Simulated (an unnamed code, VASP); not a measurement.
# YSb in two plane-wave programs, part 2 of 2

One calculation is typed for both programs; each brings its own data sets and cutoff. How far apart do they land?

VASP 6.6.1 and the unnamed code.

So far: Set-up; the unnamed code: band structure, HSE06, spin-orbit coupling.

## Step 3: VASP: band structure, HSE06, spin-orbit coupling

Level of this step: HSE06, spin-orbit coupling; plane waves and PAW (Sb, Y_sv) (VASP).

The same cell, functional, mesh and smearing now go to VASP, with its own data sets and cutoff.

Lines of VASP's logs that name or quote its potential files are left out.

Contents of INCAR:

```
SYSTEM = YSb
PREC = Accurate
ENCUT = 350
EDIFF = 1E-06
NELM = 100
ISMEAR = 0
SIGMA = 0.03
LREAL = .FALSE.
ALGO = Normal
LHFCALC = .TRUE.
AEXX = 0.25
GGA = PE
HFSCREEN = 0.2
LASPH = .TRUE.
LNONCOLLINEAR = .TRUE.
MAGMOM = 0 0 0 0 0 0
NBANDS = 28
GGA_COMPAT = .FALSE.
LSORBIT = .TRUE.
LMAXMIX = 4
PRECFOCK = Fast
LORBIT = 11
LWAVE = .FALSE.
LCHARG = .FALSE.
KPAR = 4
```

Contents of POSCAR:

```
YSb
1.0
    0.0000000000      3.0822500000      3.0822500000
    3.0822500000      0.0000000000      3.0822500000
    3.0822500000      3.0822500000      0.0000000000
Sb Y
1 1
Direct
    0.0000000000      0.0000000000      0.0000000000
    0.5000000000      0.5000000000      0.5000000000
```

Contents of KPOINTS:

```
Automatic mesh
0
Gamma
4 4 4
0 0 0
```

Contents of KPOINTS_OPT:

```
Line mode
10
Line-mode
Reciprocal
  0.00000000   0.00000000   0.00000000 GAMMA
  0.50000000   0.00000000   0.50000000 X

  0.50000000   0.00000000   0.50000000 X
  0.50000000   0.25000000   0.75000000 W

  0.50000000   0.25000000   0.75000000 W
  0.37500000   0.37500000   0.75000000 K

  0.37500000   0.37500000   0.75000000 K
  0.00000000   0.00000000   0.00000000 GAMMA

  0.00000000   0.00000000   0.00000000 GAMMA
  0.50000000   0.50000000   0.50000000 L

  0.50000000   0.50000000   0.50000000 L
  0.62500000   0.25000000   0.62500000 U

  0.62500000   0.25000000   0.62500000 U
  0.50000000   0.25000000   0.75000000 W

  0.50000000   0.25000000   0.75000000 W
  0.50000000   0.50000000   0.50000000 L

  0.50000000   0.50000000   0.50000000 L
  0.37500000   0.37500000   0.75000000 K

  0.62500000   0.25000000   0.62500000 U
  0.50000000   0.00000000   0.50000000 X
```

The projector-augmented-wave data sets are Sb and Y_sv (PBE family, release 64).

The run is started by

```console
> mpirun -np 4 vasp_ncl
```

Numbers of over 12 decimals in the logs are rounded to 6 here.

Log:

```text
[banner, memory and clock lines left out]
running    4 mpi-ranks, on    1 nodes
 distrk:  each k-point on    1 cores,    4 groups
 distr:  one band on    1 cores,    1 groups

 POSCAR found type information on POSCAR SbY
 POSCAR found :  2 types and       2 ions
 LDA part: xc-table for (Slater+PW92), standard interpolation
 found WAVECAR, reading the header
 POSCAR, INCAR and KPOINTS ok, starting setup
 FFT: planning ... GRIDC
 FFT: planning ... GRID_SOFT
 FFT: planning ... GRID
 reading WAVECAR
 the WAVECAR file was read successfully
 initial charge from wavefunction
 entering main loop
       N       E                     dE             d eps       ncg     rms          rms(c)
DAV:   1    -0.153206097314E+02   -0.15321E+02   -0.23745E+00   456   0.856E+00    0.208E+01
DAV:   2    -0.153354831333E+02   -0.14873E-01   -0.49302E-02   492   0.164E+00    0.133E+01
DAV:   3    -0.153312551207E+02    0.42280E-02   -0.58283E-03   564   0.496E-01    0.831E+00
DAV:   4    -0.153303638492E+02    0.89127E-03   -0.20013E-03   628   0.232E-01    0.494E+00
DAV:   5    -0.153301815812E+02    0.18227E-03   -0.31823E-04   644   0.874E-02    0.294E+00
DAV:   6    -0.153301451304E+02    0.36451E-04   -0.66691E-05   628   0.461E-02    0.174E+00
DAV:   7    -0.153301534400E+02   -0.83096E-05   -0.20511E-05   560   0.276E-02    0.103E+00
DAV:   8    -0.153301707828E+02   -0.17343E-04   -0.73556E-06   552   0.175E-02    0.608E-01
DAV:   9    -0.153301844150E+02   -0.13632E-04   -0.23524E-06   492   0.104E-02    0.358E-01
DAV:  10    -0.153301940900E+02   -0.96750E-05   -0.81020E-07   368   0.686E-03    0.212E-01
DAV:  11    -0.153301999880E+02   -0.58980E-05   -0.37845E-07   232   0.511E-03    0.125E-01
DAV:  12    -0.153302037519E+02   -0.37639E-05   -0.21259E-07   224   0.414E-03    0.731E-02
DAV:  13    -0.153302061132E+02   -0.23613E-05   -0.10677E-07   224   0.305E-03    0.430E-02
DAV:  14    -0.153302073808E+02   -0.12676E-05   -0.59693E-08   224   0.227E-03    0.253E-02
DAV:  15    -0.153302082113E+02   -0.83057E-06   -0.32214E-08   224   0.163E-03
   1 F= -.15330208E+02 E0= -.15330208E+02  d E =-.264806E-17  mag=    -0.0000    -0.0000    -0.0000
 Start KPOINTS_OPT (optional k-point list driver)
k-point batch [1-8\100]
       N       E                     dE             ncg
DAV:   1    -0.815810409082E+03   -0.19455E+04      448
DAV:   2    -0.142186404222E+04   -0.60605E+03      516
DAV:   3    -0.148493494711E+04   -0.63071E+02      720
DAV:   4    -0.149067824001E+04   -0.57433E+01      620
DAV:   5    -0.149091031812E+04   -0.23208E+00      652
DAV:   6    -0.149091730134E+04   -0.69832E-02      644
DAV:   7    -0.149091742372E+04   -0.12238E-03      632
DAV:   8    -0.149091742632E+04   -0.25983E-05      500
DAV:   9    -0.149091742641E+04   -0.92295E-07      328
[...]
k-point batch [97-100\100]
       N       E                     dE             ncg
DAV:   1     0.128863381607E+04   -0.21389E+04      232
DAV:   2     0.997082835627E+03   -0.29155E+03      272
DAV:   3     0.971000863552E+03   -0.26082E+02      340
DAV:   4     0.969391809795E+03   -0.16091E+01      312
DAV:   5     0.969328076375E+03   -0.63733E-01      304
DAV:   6     0.969327272851E+03   -0.80352E-03      296
DAV:   7     0.969327259227E+03   -0.13624E-04      304
DAV:   8     0.969327258968E+03   -0.25898E-06      248
```

From OUTCAR (step 3):

```text
ion  position               nearest neighbor table
   1  0.000  0.000  0.000-   2 3.08   2 3.08   2 3.08   2 3.08   2 3.08   2 3.08
   2  0.500  0.500  0.500-   1 3.08   1 3.08   1 3.08   1 3.08   1 3.08   1 3.08

  LATTYP: Found a face centered cubic cell.
 ALAT       =     6.1645000000

 Subroutine GETGRP returns: Found 48 space group operations
 (whereof 48 operations were pure point group operations)

The static configuration has the point symmetry O_h .

 Found      8 irreducible k-points:

   k-points           NKPTS =      8   k-points in BZ     NKDIM =     64   number of bands    NBANDS=     28

   dimension x,y,z NGX =    28 NGY =   28 NGZ =   28
   dimension x,y,z NGXF=    56 NGYF=   56 NGZF=   56

   ENCUT  =  350.0 eV  25.72 Ry    5.07 a.u.   6.65  6.65  6.65*2*pi/ulx,y,z

   NELECT =      16.0000    total number of electrons

 k-points in reciprocal lattice and weights: Automatic mesh
   0.00000000  0.00000000  0.00000000       0.016
   0.25000000  0.00000000  0.00000000       0.125
   0.50000000  0.00000000  0.00000000       0.062
   0.25000000  0.25000000  0.00000000       0.094
   0.50000000  0.25000000  0.00000000       0.375
  -0.25000000  0.25000000  0.00000000       0.188
   0.50000000  0.50000000  0.00000000       0.047
  -0.25000000  0.50000000  0.25000000       0.094

  exchange ACFDT corr.  =         0.00000000  see jH, gK, PRB 81, 115126

 average (electrostatic) potential at core
       1 -82.3909       2 -31.5917

 E-fermi :   5.0368

 k-point     1 :       0.0000    0.0000    0.0000
  band No.  band energies     occupation
    ...
      6     -19.2376      1.00000
      7     -19.2376      1.00000
      8     -19.2376      1.00000
      9      -6.0193      1.00000
     10      -6.0193      1.00000
     11       5.2284      0.00000
     12       5.2284      0.00000
     13       6.0197      0.00000
     14       6.0197      0.00000
     15       6.0197      0.00000
    ...

 k-point     2 :       0.2500    0.0000    0.0000
  band No.  band energies     occupation
    ...
     12       2.3575      1.00000
     13       3.6916      1.00000
     14       3.6916      1.00000
     15       3.9602      1.00000
     16       3.9602      1.00000
     17       7.4351      0.00000
     18       7.4351      0.00000
     19       7.5266      0.00000
     20       7.5266      0.00000
     21       7.5311      0.00000
    ...

 k-point     3 :       0.5000    0.0000    0.0000
  band No.  band energies     occupation
    ...
     12       0.1765      1.00000
     13       2.8089      1.00000
     14       2.8089      1.00000
     15       3.0686      1.00000
     16       3.0686      1.00000
     17       8.7744      0.00000
     18       8.7744      0.00000
     19       8.8044      0.00000
     20       8.8044      0.00000
     21       8.8877      0.00000
    ...

  energy-cutoff  :      350.00
  volume of cell :       58.56
      direct lattice vectors                 reciprocal lattice vectors
     0.000000000  3.082250000  3.082250000    -0.162219158  0.162219158  0.162219158
     3.082250000  0.000000000  3.082250000     0.162219158 -0.162219158  0.162219158
     3.082250000  3.082250000  0.000000000     0.162219158  0.162219158 -0.162219158

 POSITION                                       TOTAL-FORCE (eV/Angst)
 -----------------------------------------------------------------------------------
      0.00000      0.00000      0.00000        -0.000000     -0.000000     -0.000000
      3.08225      3.08225      3.08225         0.000000      0.000000      0.000000
 -----------------------------------------------------------------------------------
    total drift:                                0.000000      0.000000      0.000000

  FREE ENERGIE OF THE ION-ELECTRON SYSTEM (eV)
  ---------------------------------------------------
  free  energy   TOTEN  =       -15.3302082113 eV

  energy  without entropy=      -15.3302082113  energy(sigma->0) =      -15.33020821

 Spin-Orbit-Coupling matrix elements
 Ion:    1  E_soc:     -0.1123524
 Ion:    2  E_soc:     -0.0959304

 total charge
# of ion       s       p       d       f       tot
--------------------------------------------------
    1        1.130   1.692   0.012   0.000   2.834
    2        2.156   6.318   0.867   0.030   9.371
--------------------------------------------------
tot          3.286   8.010   0.879   0.030  12.205

 magnetization (x)
# of ion       s       p       d       f       tot
--------------------------------------------------
    1        0.000  -0.000   0.000   0.000  -0.000
    2       -0.000  -0.000   0.000  -0.000  -0.000
--------------------------------------------------
tot         -0.000  -0.000   0.000  -0.000  -0.000

 magnetization (y)
# of ion       s       p       d       f       tot
--------------------------------------------------
    1       -0.000   0.000   0.000   0.000   0.000
    2        0.000   0.000  -0.000   0.000   0.000
--------------------------------------------------
tot         -0.000   0.000  -0.000   0.000   0.000

 magnetization (z)
# of ion       s       p       d       f       tot
--------------------------------------------------
    1        0.000   0.000   0.000   0.000   0.000
    2       -0.000   0.000  -0.000  -0.000   0.000
--------------------------------------------------
tot         -0.000   0.000  -0.000  -0.000   0.000

[... 3 further parts left out ...]
```

## Step 4: Differences

Known differences besides the PAW data sets themselves: spin-orbit coupling enters by fully relativistic files in the unnamed code and inside the spheres in VASP; exact exchange at q = 0 is treated differently, which shows on coarse meshes; VASP keeps PBE cores, the unnamed code makes them for the functional; the data sets hold 26 valence electrons in the unnamed code (fully relativistic PAW (standard-fr) files) and 16 in VASP; the cutoff is 420 eV in the unnamed code and 350 eV in VASP; VASP takes a coarser grid for exact exchange (PRECFOCK = Fast). Total energies have different zeros and are not compared.

Levels from 3 eV below to 2 eV above the Fermi level differ by 35 meV r.m.s. and 70 meV at most; each VASP level is matched to the nearest of the unnamed code, which flatters the figure a little.

## Step 5: Outcome

```yaml
r_m_s_difference_of_levels_near_the_fermi_level_band_structure_hse06_spin_orbit_coupling: 35 meV
```

**Reading.** The r.m.s. difference of levels near the Fermi level is 35 meV (band structure, HSE06, spin-orbit coupling), within the 80 meV picked in this series as the mark of a large difference. Differences of this kind measure data sets and numerical settings, not the functional's error against experiment.

[Lines on the potential files, build, host, timing and source positions are cut from VASP's logs without a mark.]

[Logs are printed without paths, hosts, clocks, repeated set-up lines and the standing remarks that a program may print on its own settings, such as how far it seeks lower states.]

[Hosts, paths, dates, database ids (printed as entryN), source tags and the programs' standing remarks are cut or masked in the printed files.]
